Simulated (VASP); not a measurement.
# Lattice of SrIr2 across functionals and dispersion corrections, part 2 of 3

Wanted: equilibrium cells of SrIr2 at many levels, with their cost. The start is a computed cell from the Materials Project.

VASP 6.6.1, plane waves and PAW; the level of theory is named at each step.

Still holding for the runs below: The k-mesh is coarse for a metal.

So far. Step 2 (Relaxation with LDA): It ends with forces that vanish by symmetry and a pressure of -0.04 GPa. The conventional cell has a = 7.608 Å.

### 3. Relaxation with PBEsol

This step: PBEsol; plane waves and PAW (Sr_sv, Ir) (VASP 6.6.1).

PBEsol restores the gradient expansion of exchange and is tuned for the cells of solids.

INCAR

```
SYSTEM = SrIr2
PREC = Accurate
ENCUT = 520
EDIFF = 1E-06
NELM = 100
ISMEAR = -1
SIGMA = 0.05
LREAL = .FALSE.
ALGO = Normal
GGA = PS
NBANDS = 34
LASPH = .TRUE.
LORBIT = 11
LWAVE = .FALSE.
LCHARG = .FALSE.
KPAR = 4
IBRION = 2
NSW = 60
ISIF = 3
EDIFFG = -0.01
```

POSCAR

```
SrIr2
1.0
    0.0000000000      3.8555160189      3.8555160189
    3.8555160189      0.0000000000      3.8555160189
    3.8555160189      3.8555160189      0.0000000000
Sr Ir
2 4
Direct
    0.2500000000      0.2500000000      0.2500000000
    0.0000000000      0.0000000000      0.0000000000
    0.6250000000      0.1250000000      0.6250000000
    0.6250000000      0.6250000000      0.1250000000
    0.1250000000      0.6250000000      0.6250000000
    0.6250000000      0.6250000000      0.6250000000
```

KPOINTS

```
Automatic mesh
0
Gamma
5 5 5
0 0 0
```

The projector-augmented-wave data sets are Sr_sv and Ir (PBE family, release 64).

On the command line:

```console
> mpirun -np 4 vasp_std
```

The program printed:

```text
[banner, memory and clock lines left out]
running    4 mpi-ranks, on    1 nodes
 distrk:  each k-point on    1 cores,    4 groups
 distr:  one band on    1 cores,    1 groups

 POSCAR found type information on POSCAR SrIr
 POSCAR found :  2 types and       6 ions
 [... a notice as in an earlier step ...]

 LDA part: xc-table for (Slater+PW92), standard interpolation
 POSCAR, INCAR and KPOINTS ok, starting setup
 FFT: planning ... GRIDC
 FFT: planning ... GRID_SOFT
 FFT: planning ... GRID
 WAVECAR not read
 entering main loop
       N       E                     dE             d eps       ncg     rms          rms(c)
DAV:   1     0.563722867218E+03    0.56372E+03   -0.25921E+04   680   0.162E+03
DAV:   2     0.667640034483E+01   -0.55705E+03   -0.54387E+03   680   0.476E+02
DAV:   3    -0.444234355424E+02   -0.51100E+02   -0.49470E+02   986   0.125E+02
DAV:   4    -0.483831154118E+02   -0.39597E+01   -0.39340E+01  1160   0.305E+01
DAV:   5    -0.484606930533E+02   -0.77578E-01   -0.77415E-01   936   0.374E+00    0.594E+01
DAV:   6    -0.447549702926E+02    0.37057E+01   -0.31845E+01  1038   0.324E+01    0.122E+01
DAV:   7    -0.444034271515E+02    0.35154E+00   -0.29274E+00   998   0.103E+01    0.112E+01
DAV:   8    -0.443226026807E+02    0.80824E-01   -0.31452E-01   858   0.277E+00    0.308E+00
DAV:   9    -0.443130440537E+02    0.95586E-02   -0.69588E-02  1046   0.177E+00    0.999E-01
DAV:  10    -0.443125979838E+02    0.44607E-03   -0.53061E-03   928   0.378E-01    0.152E-01
DAV:  11    -0.443126345300E+02   -0.36546E-04   -0.47108E-04  1128   0.129E-01    0.826E-02
DAV:  12    -0.443126274416E+02    0.70884E-05   -0.14300E-04   952   0.619E-02    0.209E-02
DAV:  13    -0.443126269925E+02    0.44914E-06   -0.91723E-06   902   0.200E-02
   1 F= -.44312627E+02 E0= -.44283483E+02  d E =-.443126E+02
 curvature:   0.00 expect dE= 0.000E+00 dE for cont linesearch  0.000E+00
 trial: gam= 0.00000 g(F)=  0.132E-50 g(S)=  0.176E+00 ort = 0.000E+00 (trialstep = 0.100E+01)
 search vector abs. value=  0.176E+00
 bond charge predicted
       N       E                     dE             d eps       ncg     rms          rms(c)
DAV:   1    -0.460815973089E+02   -0.17690E+01   -0.49767E+01   758   0.609E+01    0.162E+01
DAV:   2    -0.444185658361E+02    0.16630E+01   -0.80150E+00   872   0.201E+01    0.284E+00
DAV:   3    -0.442654113587E+02    0.15315E+00   -0.43243E-01   916   0.387E+00    0.137E+00
DAV:   4    -0.442246481194E+02    0.40763E-01   -0.28326E-01  1054   0.227E+00    0.269E+00
DAV:   5    -0.442273073165E+02   -0.26592E-02   -0.26737E-02   944   0.598E-01    0.245E+00
DAV:   6    -0.442328056273E+02   -0.54983E-02   -0.13303E-02  1044   0.622E-01    0.202E+00
DAV:   7    -0.442451832846E+02   -0.12378E-01   -0.92670E-03   874   0.618E-01    0.237E+00
DAV:   8    -0.442414188211E+02    0.37645E-02   -0.84402E-03  1204   0.492E-01    0.252E+00
DAV:   9    -0.442413761837E+02    0.42637E-04   -0.68684E-04   926   0.154E-01    0.254E+00
DAV:  10    -0.442418035508E+02   -0.42737E-03   -0.24036E-05   906   0.316E-02    0.258E+00
DAV:  11    -0.442419339197E+02   -0.13037E-03   -0.10398E-05  1018   0.167E-02    0.262E+00
DAV:  12    -0.442416302820E+02    0.30364E-03   -0.32544E-05   972   0.390E-02    0.249E+00
DAV:  13    -0.442396854572E+02    0.19448E-02   -0.14988E-03  1180   0.244E-01    0.171E+00
DAV:  14    -0.442384121873E+02    0.12733E-02   -0.21181E-03  1244   0.273E-01    0.853E-01
DAV:  15    -0.442380496410E+02    0.36255E-03   -0.68197E-04  1258   0.158E-01    0.384E-01
DAV:  16    -0.442379743088E+02    0.75332E-04   -0.16794E-04  1202   0.706E-02    0.159E-01
DAV:  17    -0.442379623973E+02    0.11911E-04   -0.26900E-05  1210   0.284E-02    0.533E-02
DAV:  18    -0.442379608025E+02    0.15949E-05   -0.25493E-06   544   0.889E-03    0.634E-03
DAV:  19    -0.442379607288E+02    0.73657E-07   -0.39317E-07   376   0.426E-03
   2 F= -.44237961E+02 E0= -.44210920E+02  d E =0.746663E-01
 trial-energy change:    0.074666  1 .order    0.082173   -0.176477    0.340822
 step:   0.3612(harm=  0.3412)  dis= 0.00000  next Energy=   -44.344856 (dE=-0.322E-01)
 bond charge predicted
       N       E                     dE             d eps       ncg     rms          rms(c)
DAV:   1    -0.450959413211E+02   -0.85798E+00   -0.19922E+01   734   0.386E+01    0.814E+00
DAV:   2    -0.444250155518E+02    0.67093E+00   -0.35053E+00   996   0.133E+01    0.240E+00
DAV:   3    -0.443581442748E+02    0.66871E-01   -0.19996E-01  1018   0.249E+00    0.156E+00
DAV:   4    -0.443398093843E+02    0.18335E-01   -0.10740E-01  1096   0.130E+00    0.205E+00
DAV:   5    -0.443424568822E+02   -0.26475E-02   -0.11283E-02   888   0.506E-01    0.118E+00
DAV:   6    -0.443452644241E+02   -0.28075E-02   -0.57331E-03  1232   0.276E-01    0.228E-01
DAV:   7    -0.443454654715E+02   -0.20105E-03   -0.25556E-03  1268   0.177E-01    0.109E-01
DAV:   8    -0.443454676692E+02   -0.21977E-05   -0.68805E-05   750   0.434E-02    0.434E-02
DAV:   9    -0.443454663780E+02    0.12912E-05   -0.46224E-06   866   0.134E-02    0.121E-02
DAV:  10    -0.443454663191E+02    0.58953E-07   -0.36188E-07   370   0.361E-03
   3 F= -.44345466E+02 E0= -.44317100E+02  d E =-.328393E-01
 curvature:  -0.17 expect dE=-0.489E-05 dE for cont linesearch -0.489E-05
 trial: gam=-0.01259 g(F)=  0.134E-50 g(S)=  0.287E-04 ort = 0.225E-02 (trialstep = 0.872E+00)
 search vector abs. value=  0.477E-08
 reached required accuracy - stopping structural energy minimisation
```

Run time: 2.2 min. Hardware: 4 MPI ranks of Intel Xeon Platinum 8488C (Sapphire Rapids), shared host; peak memory 1.1 GiB.

Parts of OUTCAR (step 3):

```text
 Found     10 irreducible k-points:

   NELECT =      56.0000    total number of electrons

 E-fermi :   6.0692

 k-point     1 :       0.0000    0.0000    0.0000
  band No.  band energies     occupation
    ...
     22       5.7986      1.99111
     23       5.7986      1.99111
     24       5.7986      1.99111
     25       5.8793      1.95613
     26       5.8793      1.95613
     27       6.8894      0.00000
     28       6.8894      0.00000
     29       7.3233      0.00000
     30       7.4497      0.00000
     31       7.4497      0.00000
    ...

 k-point     2 :       0.2000    0.0000    0.0000
  band No.  band energies     occupation
    ...
     23       5.2989      2.00000
     24       5.7605      1.99584
     25       5.8190      1.98666
     26       5.8190      1.98666
     27       5.8519      1.97443
     28       6.5044      0.00033
     29       6.5044      0.00033
     30       7.4535      0.00000
     31       7.8242      0.00000
     32       7.8242      0.00000
    ...

  Total       -0.0344906     -0.0344906     -0.0344906      0.0000000      0.0000000      0.0000000
  in kB       -0.4936397     -0.4936397     -0.4936397      0.0000000      0.0000000      0.0000000
  external PRESSURE =      -0.4936397 kB  Pullay stress =       0.0000000 kB

  energy-cutoff  :      520.00
  volume of cell :      111.94
      direct lattice vectors                 reciprocal lattice vectors
     0.000000000  3.825225851  3.825225851    -0.130711236  0.130711236  0.130711236
     3.825225851  0.000000000  3.825225851     0.130711236 -0.130711236  0.130711236
     3.825225851  3.825225851 -0.000000000     0.130711236  0.130711236 -0.130711236

 POSITION                                       TOTAL-FORCE (eV/Angst)
 -----------------------------------------------------------------------------------
      1.91261      1.91261      1.91261        -0.000000     -0.000000      0.000000
      0.00000      0.00000     -0.00000         0.000000      0.000000     -0.000000
      2.86892      4.78153      2.86892        -0.000000     -0.000000     -0.000000
      2.86892      2.86892      4.78153        -0.000000     -0.000000     -0.000000
      4.78153      2.86892      2.86892        -0.000000     -0.000000     -0.000000
      4.78153      4.78153      4.78153        -0.000000     -0.000000     -0.000000
 -----------------------------------------------------------------------------------
    total drift:                                0.000000      0.000000      0.000000

  FREE ENERGIE OF THE ION-ELECTRON SYSTEM (eV)
  ---------------------------------------------------
  free  energy   TOTEN  =       -44.3454663191 eV

  energy  without entropy=      -44.2887327683  energy(sigma->0) =      -44.31709954

 total charge
# of ion       s       p       d       tot
------------------------------------------
    1        2.038   5.763   0.348   8.150
    2        2.038   5.763   0.348   8.150
    3        0.736   0.504   7.021   8.260
    4        0.736   0.504   7.021   8.260
    5        0.736   0.504   7.021   8.260
    6        0.736   0.504   7.021   8.260
--------------------------------------------------
tot          7.021  13.542  28.779  49.341

[... 9 parts as in an earlier step ...]

[... 5 further parts left out ...]
```

The PAW data sets were made with PBE, which is usual practice but a small mismatch for other functionals.

Step by step:

```csv
step,energy less that of the first step (eV),largest force (eV/Å),pressure (GPa),volume (Å³)
1,0.0000,0.0000,-3.78,114.62
2,0.0747,0.0000,7.80,107.31
3,-0.0328,0.0000,-0.05,111.94
```

```csv
"conventional cell, symmetrised",before,after,change
a (Å),7.711,7.650,-0.8 %
b (Å),7.711,7.650,-0.8 %
c (Å),7.711,7.650,-0.8 %
volume (Å³/atom),19.10,18.66,-2.3 %
```

Final coordinates:

```xyz
6
Lattice="0.0000 3.8252 3.8252 3.8252 0.0000 3.8252 3.8252 3.8252 0.0000" Properties=species:S:1:pos:R:3 pbc="T T T"
Sr    1.9126    1.9126    1.9126
Sr    0.0000    0.0000    0.0000
Ir    2.8689    4.7815    2.8689
Ir    2.8689    2.8689    4.7815
Ir    4.7815    2.8689    2.8689
Ir    4.7815    4.7815    4.7815
```

Numbers from this step:

```yaml
free_energy_toten: -44.35 eV
energy_at_zero_smearing: -44.32 eV
fermi_energy: 6.069 eV
pressure: -0.04936 GPa
scf_cycles_over_all_ionic_steps: 42
```

It ends at 18.66 Å³/atom, -2.3 % from the start, with -0.05 GPa left. The conventional cell has a = 7.650 Å.

### 4. Relaxation with r2SCAN

This step: r2SCAN; plane waves and PAW (Sr_sv, Ir) (VASP 6.6.1).

r2SCAN adds the kinetic-energy density, costs more than a GGA and is run with LASPH.

INCAR, as its differences from that of step 3:

```diff
@@ -9,5 +9,5 @@
 ALGO = Normal
-GGA = PS
+METAGGA = R2SCAN
+LASPH = .TRUE.
 NBANDS = 34
-LASPH = .TRUE.
 LORBIT = 11
```

POSCAR is that of step 3.

KPOINTS is that of step 3.

On the command line:

```console
> mpirun -np 4 vasp_std
```

The program printed:

```text
[banner, memory and clock lines left out]
running    4 mpi-ranks, on    1 nodes
[...]
[... a notice as in an earlier step ...]

 LDA part: xc-table for (None), standard interpolation
 POSCAR, INCAR and KPOINTS ok, starting setup
[...]
entering main loop
       N       E                     dE             d eps       ncg     rms          rms(c)
DAV:   1     0.367149292914E+03    0.36715E+03   -0.26758E+04   680   0.167E+03
DAV:   2    -0.204082579957E+03   -0.57123E+03   -0.55785E+03   688   0.485E+02
DAV:   3    -0.256289589011E+03   -0.52207E+02   -0.50360E+02   970   0.128E+02
DAV:   4    -0.261236043308E+03   -0.49465E+01   -0.48933E+01  1192   0.336E+01
[...]
DAV:  12    -0.241719137700E+03   -0.53570E-04   -0.10493E-04   948   0.729E-02    0.122E-02
DAV:  13    -0.241719141489E+03   -0.37891E-05   -0.70520E-06   886   0.172E-02    0.888E-03
DAV:  14    -0.241719140554E+03    0.93502E-06   -0.38240E-07   410   0.494E-03
   1 F= -.24171914E+03 E0= -.24169255E+03  d E =-.241719E+03
[...]
reached required accuracy - stopping structural energy minimisation
```

Run time: 1.9 min. Hardware: 4 MPI ranks; peak memory 1.1 GiB.

Parts of OUTCAR (step 4):

```text
  Total        0.0380656      0.0380656      0.0380656      0.0000000      0.0000000      0.0000000
  in kB        0.5320666      0.5320666      0.5320666      0.0000000      0.0000000      0.0000000
  external PRESSURE =       0.5320666 kB  Pullay stress =       0.0000000 kB

 POSITION                                       TOTAL-FORCE (eV/Angst)
 -----------------------------------------------------------------------------------
      1.92776      1.92776      1.92776         0.000000      0.000000      0.000000
      0.00000      0.00000      0.00000        -0.000000     -0.000000     -0.000000
      2.89164      4.81940      2.89164         0.000000      0.000000      0.000000
      2.89164      2.89164      4.81940         0.000000      0.000000      0.000000
      4.81940      2.89164      2.89164         0.000000      0.000000      0.000000
      4.81940      4.81940      4.81940         0.000000      0.000000      0.000000
 -----------------------------------------------------------------------------------
    total drift:                                0.000000      0.000000      0.000000

  FREE ENERGIE OF THE ION-ELECTRON SYSTEM (eV)
  ---------------------------------------------------
  free  energy   TOTEN  =      -241.7191405536 eV

  energy  without entropy=     -241.6659507699  energy(sigma->0) =     -241.69254566

[... 2 parts as in an earlier step ...]

[... 2 further parts left out ...]
[key lines of the parts left out:]
E-fermi :   5.9299
```

Little changed from the start: no atom moved by 0.005 Å and no cell edge by 0.1 %.

It ends at 19.10 Å³/atom, under 0.05 % from the start, with 0.05 GPa left. The conventional cell has a = 7.711 Å.

### 5. Relaxation with r2SCAN + rVV10

This step: r2SCAN with rVV10; plane waves and PAW (Sr_sv, Ir) (VASP 6.6.1).

LUSE_VDW switches on a nonlocal correlation term for dispersion.

INCAR, as its differences from that of step 4:

```diff
@@ -10,2 +10,6 @@
 METAGGA = R2SCAN
+LUSE_VDW = .TRUE.
+IVDW_NL = 2
+BPARAM = 11.95
+CPARAM = 0.0093
 LASPH = .TRUE.
```

POSCAR is that of step 4.

KPOINTS is that of step 4.

On the command line:

```console
> mpirun -np 4 vasp_std
```

The program printed:

```text
[banner, memory and clock lines left out]
running    4 mpi-ranks, on    1 nodes
[...]
|                                                                             |
|               ----> ADVICE to this user running VASP <----                  |
|                                                                             |
|     You have switched on vdW-DFT.                                           |
|     This routine was written and supplied by Jiri Klimes. We recommend      |
|     that you carefully read and cite the following publications:            |
|       J. Klimes, D.R. Bowler, A. Michelides                                 |
|          J. Phys.: Cond Matt. 22 022201 (2010)                              |
|       J. Klimes, D.R. Bowler, A. Michelides                                 |
|          Phys. Rev. B. 83, 195131 (2011)                                    |
|     and references therein.                                                 |
|                                                                             |

[...]
DAV:   7    -0.240623214935E+03   -0.50429E-04   -0.26929E-04  1216   0.765E-02    0.317E-02
Total rVV10 correction in eV:      1.0905079    69.1963251
Total rVV10 correction in eV:      1.0905079    69.1963251
Total rVV10 correction in eV:      1.0905079    69.1963251
Total rVV10 correction in eV:      1.0905079    69.1963251
DAV:   8    -0.240623209081E+03    0.58544E-05   -0.21460E-05   944   0.252E-02    0.187E-02
Total rVV10 correction in eV:      1.0905026    69.1963251
Total rVV10 correction in eV:      1.0905026    69.1963251
Total rVV10 correction in eV:      1.0905026    69.1963251
Total rVV10 correction in eV:      1.0905026    69.1963251
DAV:   9    -0.240623209279E+03   -0.19799E-06   -0.16619E-06   574   0.818E-03
Total rVV10 correction in eV:      1.0904839    69.1963251
Total rVV10 correction in eV:      1.0904839    69.1963251
Total rVV10 correction in eV:      1.0904839    69.1963251
Total rVV10 correction in eV:      1.0904839    69.1963251
Total rVV10 correction in eV:      1.0905002    69.1963251
Total rVV10 correction in eV:      1.0905002    69.1963251
Total rVV10 correction in eV:      1.0905002    69.1963251
Total rVV10 correction in eV:      1.0905002    69.1963251
   3 F= -.24062321E+03 E0= -.24059669E+03  d E =-.369664E-02
[...]
reached required accuracy - stopping structural energy minimisation
```

Run time: 13 min. Hardware: 4 MPI ranks; peak memory 2.2 GiB.

OUTCAR, selected parts (step 5):

```text
  Total        0.0000543      0.0000543      0.0000543      0.0000000      0.0000000      0.0000000
  in kB        0.0007653      0.0007653      0.0007653      0.0000000      0.0000000      0.0000000
  external PRESSURE =       0.0007653 kB  Pullay stress =       0.0000000 kB

 POSITION                                       TOTAL-FORCE (eV/Angst)
 -----------------------------------------------------------------------------------
      1.92267      1.92267      1.92267        -0.000000      0.000000     -0.000000
      0.00000      0.00000      0.00000        -0.000000     -0.000000      0.000000
      2.88401      4.80668      2.88401         0.000000     -0.000000      0.000000
      2.88401      2.88401      4.80668         0.000000     -0.000000      0.000000
      4.80668      2.88401      2.88401         0.000000     -0.000000      0.000000
      4.80668      4.80668      4.80668         0.000000     -0.000000      0.000000
 -----------------------------------------------------------------------------------
    total drift:                                0.000000      0.000000      0.000000

  FREE ENERGIE OF THE ION-ELECTRON SYSTEM (eV)
  ---------------------------------------------------
  free  energy   TOTEN  =      -240.6232092790 eV

  energy  without entropy=     -240.5701724799  energy(sigma->0) =     -240.59669088

[... 2 parts as in an earlier step ...]

[... 2 further parts left out ...]
[key lines of the parts left out:]
E-fermi :   5.9943
```

Relaxation path:

```csv
step,energy less that of the first step (eV),largest force (eV/Å),pressure (GPa),volume (Å³)
1,0.0000,0.0000,-1.29,114.62
2,0.0088,0.0000,2.51,112.09
3,-0.0037,0.0000,0.00,113.72
```

```csv
"conventional cell, symmetrised",before,after,change
a (Å),7.711,7.691,-0.3 %
b (Å),7.711,7.691,-0.3 %
c (Å),7.711,7.691,-0.3 %
volume (Å³/atom),19.10,18.95,-0.8 %
```

Final coordinates:

```xyz
6
Lattice="0.0000 3.8453 3.8453 3.8453 0.0000 3.8453 3.8453 3.8453 0.0000" Properties=species:S:1:pos:R:3 pbc="T T T"
Sr    1.9227    1.9227    1.9227
Sr    0.0000    0.0000    0.0000
Ir    2.8840    4.8067    2.8840
Ir    2.8840    2.8840    4.8067
Ir    4.8067    2.8840    2.8840
Ir    4.8067    4.8067    4.8067
```

It ends at 18.95 Å³/atom, -0.8 % from the start, with 0.00 GPa left. The conventional cell has a = 7.691 Å. Against plain r2SCAN, the dispersion term moves a by -0.3 %.

[end of part 2 of 3]

[Lines on the potential files, build, host, timing and source positions are cut from VASP's logs without a mark.]

[Logs are printed without paths, hosts, clocks, repeated set-up lines and the standing remarks that a program may print on its own settings, such as how far it seeks lower states.]

[Hosts, paths, dates, database ids (printed as entryN), source tags and the programs' standing remarks are cut or masked in the printed files.]

[A measured line is paired with the nearest computed mode of its activity, which favours agreement.]

[In band tables of VASP the shares of atoms and orbitals are scaled to a sum of 1 inside the atoms' spheres.]
